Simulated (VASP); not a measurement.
# LiAg8Cl8 (a cell with a defect) in VASP: a series of runs

The runs below take LiAg8Cl8 (a cell with a defect) through single point, with PBE+D3(BJ).

Everything below comes from runs of VASP 6.6.1. Logs are shortened: lines on timing, memory, paths and dates and some standing lists are left out, and cuts for length are marked.

**1. The crystal as given**

The cell holds a defect, 17 atoms: a = 7.571 Å, b = 7.571 Å, c = 7.571 Å, α = 60.00°, β = 60.00°, γ = 60.00°.

**2. Single point, PBE+D3(BJ)**

File INCAR:

```
PREC = Accurate
ENCUT = 520
EDIFF = 1E-7
ISMEAR = -1
SIGMA = 0.05
LREAL = Auto
LASPH = True
NELM = 80
ALGO = Fast
ISIF = 2
LWAVE = False
LCHARG = False
GGA = PE
IVDW = 12
NBANDS = 88
NELECT = 146.0
```

File KPOINTS:

```
Automatic mesh
0
Gamma
  2 2 2
```

File POSCAR:

```
LiAg8Cl8
1.0
    0.0000000000      5.3537000000      5.3537000000
    5.3537000000      0.0000000000      5.3537000000
    5.3537000000      5.3537000000      0.0000000000
Ag Cl Li
8 8 1
Direct
    0.2181668752      0.2858770570      0.1995815978
    0.2955806265      0.2074359789      0.5965126922
    0.3246259596      0.7074826755      0.2363505613
    0.1901582083      0.8318452659      0.7697386854
    0.6609354278      0.3268487214      0.3789435344
    0.8083194800      0.2461101668      0.7065580813
    0.8064329342      0.6991613277      0.1783439490
    0.7268804752      0.7488279134      0.8640192764
   -0.0747240226      0.0075368437      0.1347572707
   -0.0038571455     -0.0143358799      0.4926219250
    0.0146253993      0.4217457086     -0.0550086856
    0.0275043428      0.5381044885      0.4189906046
    0.4381642602      0.0182303827      0.0170536265
    0.5239647347     -0.1154248464      0.6286026486
    0.5209948260      0.4425630872     -0.0151764200
    0.4427872313      0.5693352261      0.5801314978
    0.5979976465      0.1060014569      0.2044567309
```

Potentials or basis: VASP PAW PBE potentials, release 64 (Ag, Cl, Li_sv).

Started as:

```
$ cat potpaw_PBE.64/Ag/POTCAR potpaw_PBE.64/Cl/POTCAR potpaw_PBE.64/Li_sv/POTCAR > POTCAR
$ mpirun -np 1 vasp_std > vasp.out
```

OUTCAR:

```text
PREC = Accurate
   ENCUT = 520
   EDIFF = 1E-7
   ISMEAR = -1
   LREAL = Auto
   LASPH = True
   NELM = 80
   ISIF = 2
   GGA = PE
   IVDW = 12
   NELECT = 146.0
 IVDW          = 12

 ion  position               nearest neighbor table
   1  0.218  0.286  0.200-  13 2.43  17 2.50  15 2.52  12 2.55  11 2.56  10 2.82   2 3.06   7 3.13
                             6 3.51
   2  0.296  0.207  0.597-  14 2.15  12 2.54   5 2.76   4 2.82  17 2.89  11 3.06   1 3.06   6 3.24
                             3 3.42
   3  0.325  0.707  0.236-  13 2.39  12 2.57  16 2.71  15 2.80   5 2.87  10 2.90   9 2.93   8 2.97
                             7 3.42   2 3.42
   4  0.190  0.832  0.770-  14 2.36  16 2.44  10 2.62   2 2.82   9 2.98   6 3.04  15 3.08   7 3.14
                             8 3.53
   5  0.661  0.327  0.379-  16 2.38  10 2.69   2 2.76   3 2.87   6 2.89  17 2.90   7 2.94   9 3.03
                            11 3.04   8 3.58
   6  0.808  0.246  0.707-  10 2.57  15 2.59  12 2.76  16 2.85   5 2.89   4 3.04  17 3.09   2 3.24
                             1 3.51
   7  0.806  0.699  0.178-  12 2.53   8 2.55   9 2.72  17 2.73  11 2.76   5 2.94  13 2.97  16 3.02
                             1 3.13   4 3.14   3 3.42
   8  0.727  0.749  0.864-  13 2.38  11 2.38  14 2.43   7 2.55  10 2.86  15 2.95   3 2.97   4 3.53
                             5 3.58
   9  0.925  0.008  0.135-  17 2.05   7 2.72   3 2.93   4 2.98   5 3.03
  10  0.996  0.986  0.493-   6 2.57   4 2.62   5 2.69   1 2.82   8 2.86   3 2.90
  11  0.015  0.422  0.945-   8 2.38   1 2.56   7 2.76   5 3.04   2 3.06
  12  0.028  0.538  0.419-   7 2.53   2 2.54   1 2.55   3 2.57   6 2.76
  13  0.438  0.018  0.017-   8 2.38   3 2.39   1 2.43   7 2.97
  14  0.524  0.885  0.629-   2 2.15   4 2.36   8 2.43
  15  0.521  0.443  0.985-  17 2.20   1 2.52   6 2.59   3 2.80   8 2.95   4 3.08
  16  0.443  0.569  0.580-   5 2.38   4 2.44   3 2.71   6 2.85   7 3.02
  17  0.598  0.106  0.204-   9 2.05  15 2.20   1 2.50   7 2.73   2 2.89   5 2.90   6 3.09

  LATTYP: Found a face centered cubic cell.
 ALAT       =    10.7074000000

  Lattice vectors:

 A1 = (   0.0000000000,   5.3537000000,   5.3537000000)
 A2 = (   5.3537000000,   0.0000000000,   5.3537000000)
 A3 = (   5.3537000000,   5.3537000000,   0.0000000000)

Analysis of symmetry for initial positions (statically):
=====================================================================
 Subroutine PRICEL returns:
 Original cell was already a primitive cell.

 Routine SETGRP: Setting up the symmetry group for a
 face centered cubic supercell.

 Subroutine GETGRP returns: Found  1 space group operations
 (whereof  1 operations were pure point group operations)
 out of a pool of 48 trial point group operations.

The static configuration has the point symmetry C_1 .

Analysis of symmetry for dynamics (positions and initial velocities):
=====================================================================
 Subroutine PRICEL returns:
 Original cell was already a primitive cell.

 Routine SETGRP: Setting up the symmetry group for a
 face centered cubic supercell.

 Subroutine GETGRP returns: Found  1 space group operations
 (whereof  1 operations were pure point group operations)
 out of a pool of 48 trial point group operations.

The dynamic configuration has the point symmetry C_1 .

 Subroutine INISYM returns: Found  1 space group operations
 (whereof  1 operations are pure point group operations),
 and found     1 'primitive' translations

----------------------------------------------------------------------------------------

                                     Primitive cell

  volume of cell :     306.8966

  direct lattice vectors                    reciprocal lattice vectors
     0.000000000  5.353700000  5.353700000    -0.093393354  0.093393354  0.093393354
     5.353700000  0.000000000  5.353700000     0.093393354 -0.093393354  0.093393354
     5.353700000  5.353700000  0.000000000     0.093393354  0.093393354 -0.093393354

  length of vectors
     7.571275149  7.571275149  7.571275149     0.161762034  0.161762034  0.161762034

  position of ions in fractional coordinates (direct lattice)
     0.218166875  0.285877057  0.199581598
     0.295580626  0.207435979  0.596512692
     0.324625960  0.707482676  0.236350561
     0.190158208  0.831845266  0.769738685
     0.660935428  0.326848721  0.378943534
     0.808319480  0.246110167  0.706558081
[... 9 lines left out ...]
     0.442787231  0.569335226  0.580131498
     0.597997646  0.106001457  0.204456731

  ion indices of the primitive-cell ions
   primitive index   ion index
                 1           1
                 2           2
                 3           3
                 4           4
                 5           5
                 6           6
[... 9 lines left out ...]
                16          16
                17          17

----------------------------------------------------------------------------------------

 KPOINTS: Automatic mesh

Automatic generation of k-mesh.
 Grid dimensions read from file:
 generate k-points for:    2    2    2

 Generating k-lattice:

  Cartesian coordinates                     Fractional coordinates (reciprocal lattice)
    -0.046696677  0.046696677  0.046696677     0.500000000  0.000000000  0.000000000
     0.046696677 -0.046696677  0.046696677     0.000000000  0.500000000  0.000000000
     0.046696677  0.046696677 -0.046696677     0.000000000  0.000000000  0.500000000

  Length of vectors
     0.080881017  0.080881017  0.080881017

  Shift w.r.t. Gamma in fractional coordinates (k-lattice)
     0.000000000  0.000000000  0.000000000

 Subroutine IBZKPT returns following result:
 ===========================================

 Found      8 irreducible k-points:

 Following reciprocal coordinates:
            Coordinates               Weight
  0.000000  0.000000  0.000000      1.000000
  0.500000  0.000000  0.000000      1.000000
  0.000000  0.500000  0.000000      1.000000
  0.000000  0.000000  0.500000      1.000000
  0.500000  0.500000  0.500000      1.000000
  0.500000  0.500000  0.000000      1.000000
  0.000000  0.500000  0.500000      1.000000
  0.500000  0.000000  0.500000      1.000000
   k-points           NKPTS =      8   k-points in BZ     NKDIM =      8   number of bands    NBANDS=     88
   number of dos      NEDOS =    301   number of ions     NIONS =     17
   total plane-waves  NPLWV = 175616
   dimension x,y,z NGX =    56 NGY =   56 NGZ =   56
   dimension x,y,z NGXF=   112 NGYF=  112 NGZF=  112
   ions per type =               8   8   1
   NGX,Y,Z   is equivalent  to a cutoff of  12.30, 12.30, 12.30 a.u.
   NGXF,Y,Z  is equivalent  to a cutoff of  24.59, 24.59, 24.59 a.u.
 SYSTEM =  unknown system
   PREC   = accura    normal or accurate (medium, high low for compatibility)
   ISTART =      0    job   : 0-new  1-cont  2-samecut
   ICHARG =      2    charge: 1-file 2-atom 10-const
   ISPIN  =      1    spin polarized calculation?
   LNONCOLLINEAR =      F non collinear calculations
   LSORBIT =      F    spin-orbit coupling
   LASPH  =      T    aspherical Exc in radial PAW
   ENCUT  =  520.0 eV  38.22 Ry    6.18 a.u.  14.08 14.08 14.08*2*pi/ulx,y,z
   NELM   =     80;   NELMIN=  2; NELMDL= -5     # of ELM steps
   EDIFF  = 0.1E-06   stopping-criterion for ELM
   LREAL  =      T    real-space projection
   EDIFFG = 0.1E-05   stopping-criterion for IOM
   NSW    =      0    number of steps for IOM
   IBRION =     -1    ionic relax: 0-MD 1-quasi-New 2-CG
   NFREE  =      0    steps in history (QN), initial steepest desc. (CG)
   ISIF   =      2    stress and relaxation
   ISYM   =      2    0-nonsym 1-usesym 2-fastsym
   POTIM  = 0.5000    time-step for ionic-motion
   TEBEG  =    0.0;   TEEND  =   0.0 temperature during run
   PSTRESS=    0.0 pullay stress
   NELECT =     146.0000    total number of electrons
   NUPDOWN=      -1.0000    fix difference up-down
   EMIN   =  10.00;   EMAX   =-10.00  energy-range for DOS
   EFERMI =   0.00;   METHOD = LEGACY
   ISMEAR =    -1;   SIGMA  =   0.05  broadening in eV -4-tet -1-fermi 0-gaus
   EFERMI_NEDOS =   21; number of points for ismear=-14 and -15
   IALGO  =     68    algorithm
   IMIX   =      4    mixing-type and parameters
     AMIX     =   0.40;   BMIX     =  1.00
     AMIX_MAG =   1.60;   BMIX_MAG =  1.00
  volume/ion in A,a.u.               =      18.05       121.83
  Fermi-wavevector in a.u.,A,eV,Ry     =   1.277993  2.415056 22.221929  1.633266
  Thomas-Fermi vector in A             =   2.410561
   LORBIT       =      0    0 simple, 1 ext, 2 COOP (PROOUT), +10 PAW based schemes
   GGA     = PE    functional components
   LHFCALC =     F    Hartree Fock is set to
   AEXX    =    0.0000 exact exchange contribution
   IVDW    =    12    specifies the selected vdW correction
   LEPSILON=     F    determine dielectric tensor
   LRPA    =     F    only Hartree local field effects (RPA)
 non-spin polarized calculation
 RMM-DIIS sequential band-by-band and
  energy-cutoff  :      520.00
  volume of cell :      306.90
 maximum number of plane-waves:      8363
   NGX = 29   NGY = 29   NGZ = 29

 number of electron     145.9999997 magnetization

 Free energy of the ion-electron system (eV)
  ---------------------------------------------------
  ext. energy  EPLUGINS =         0.00000000
  ---------------------------------------------------
  free energy    TOTEN  =       -47.92654730 eV

  energy without entropy =      -47.92624534  energy(sigma->0) =      -47.92639632

 E-fermi :   5.6473     XC(G=0): -10.5908

 val. band max:        5.3112433134   @ k =   0.5000   0.0000   0.5000
 cond. band min:       5.9712205989   @ k =   0.0000   0.0000   0.0000
 fundamental gap:      0.6599772856
 Fermi energy:         5.6472515245

 k-point     1 :       0.0000    0.0000    0.0000
  band No.  band energies     occupation
      1     -39.6427      2.00000
      2     -10.8898      2.00000
      3     -10.3172      2.00000
      4     -10.1642      2.00000
      5      -9.8829      2.00000
      6      -9.6787      2.00000
[... 693 lines left out ...]
     84      11.4674      0.00000
     85      11.5856      0.00000
 [bands above 85 left out]

------------------------ aborting loop because EDIFF is reached ----------------------------------------

 Edisp (eV)   -6.35753

 E8    (eV) :    -2.5378

  FORCE on cell =-STRESS in cart. coord.  units (eV):
  Direction    XX          YY          ZZ          XY          YZ          ZX
  --------------------------------------------------------------------------------------
  -------------------------------------------------------------------------------------
  Total       8.54245     9.79439     5.03466    -4.46579     0.99611     3.63840
  in kB      44.59652    51.13234    26.28383   -23.31402     5.20026    18.99454
  external pressure =       40.67 kB  Pullay stress =        0.00 kB

 VOLUME and BASIS-vectors are now :
 -----------------------------------------------------------------------------
  energy-cutoff  :      520.00
  volume of cell :      306.90
      direct lattice vectors                 reciprocal lattice vectors
     0.000000000  5.353700000  5.353700000    -0.093393354  0.093393354  0.093393354
     5.353700000  0.000000000  5.353700000     0.093393354 -0.093393354  0.093393354
     5.353700000  5.353700000  0.000000000     0.093393354  0.093393354 -0.093393354

 POSITION                                       TOTAL-FORCE (eV/Angst)
 -----------------------------------------------------------------------------------
      2.59900      2.23650      2.69850         0.748888     -0.302088     -0.528935
      4.30410      4.77600      2.69300         2.573836     -2.215550      0.564626
      5.05300      3.00330      5.52560        -0.142890      0.178934     -0.703907
      8.57440      5.13900      5.47150         1.295551     -0.624949     -1.546118
      3.77860      5.56720      5.28830        -1.000204      0.127430      0.336536
      5.10030      8.11020      5.64510         0.075387      0.312352     -0.070615
[... 9 lines left out ...]
      6.15390      5.47640      5.41860        -1.288079     -0.450667     -0.213386
      1.66210      4.29610      3.76900         0.147298     -0.145053     -0.671311
 -----------------------------------------------------------------------------------
    total drift:                               -0.000811      0.004056     -0.002645

  FREE ENERGIE OF THE ION-ELECTRON SYSTEM (eV)
  ---------------------------------------------------
  free  energy   TOTEN  =       -54.2840768448 eV

  energy  without entropy=      -54.2837748899  energy(sigma->0) =      -54.28392587
```

Wall time 6.7 min (1 thread of Intel Xeon 6975P-C (Granite Rapids), shared host); peak memory 0.49 GiB.

Results:

| Item | Value |
| --- | --- |
| Free energy | -54.2841 eV |
| Largest force | 3.443 eV/Å |
| Band gap on the k mesh | 0.66 eV, indirect (least direct gap 0.91 eV) |
| Dispersion energy per atom | -0.374 eV |

Forces in eV/Å, atoms in the order of the input:
```
Ag   0.749 -0.302 -0.529
Ag   2.574 -2.216  0.565
Ag  -0.143  0.179 -0.704
Ag   1.296 -0.625 -1.546
Ag  -1.000  0.127  0.337
Ag   0.075  0.312 -0.071
Ag   0.424  0.556  0.164
Ag  -0.998  0.127  0.270
Cl  -1.391 -0.372  0.239
Cl   0.749  0.301  0.061
Cl  -0.111 -0.280  0.243
Cl   0.296  1.041 -0.549
Cl   0.439  0.032  0.949
Cl  -2.231  1.188  1.245
Cl   0.413  0.526  0.211
Cl  -1.288 -0.451 -0.213
Li   0.147 -0.145 -0.671
```

Caveat: the k mesh is coarse (spacing up to 0.51 Å⁻¹), so the values aren't converged; the cell carries a net charge on a neutralising background, which shifts energy and pressure; the cell is charged against a uniform background, so pressure and absolute levels hang on convention; the cutoff is under 1.25 times the usual one of these potentials, so pressure, stress and relaxed cells hold a basis-set (Pulay) error.

(Part 1 of 2 ends here.)
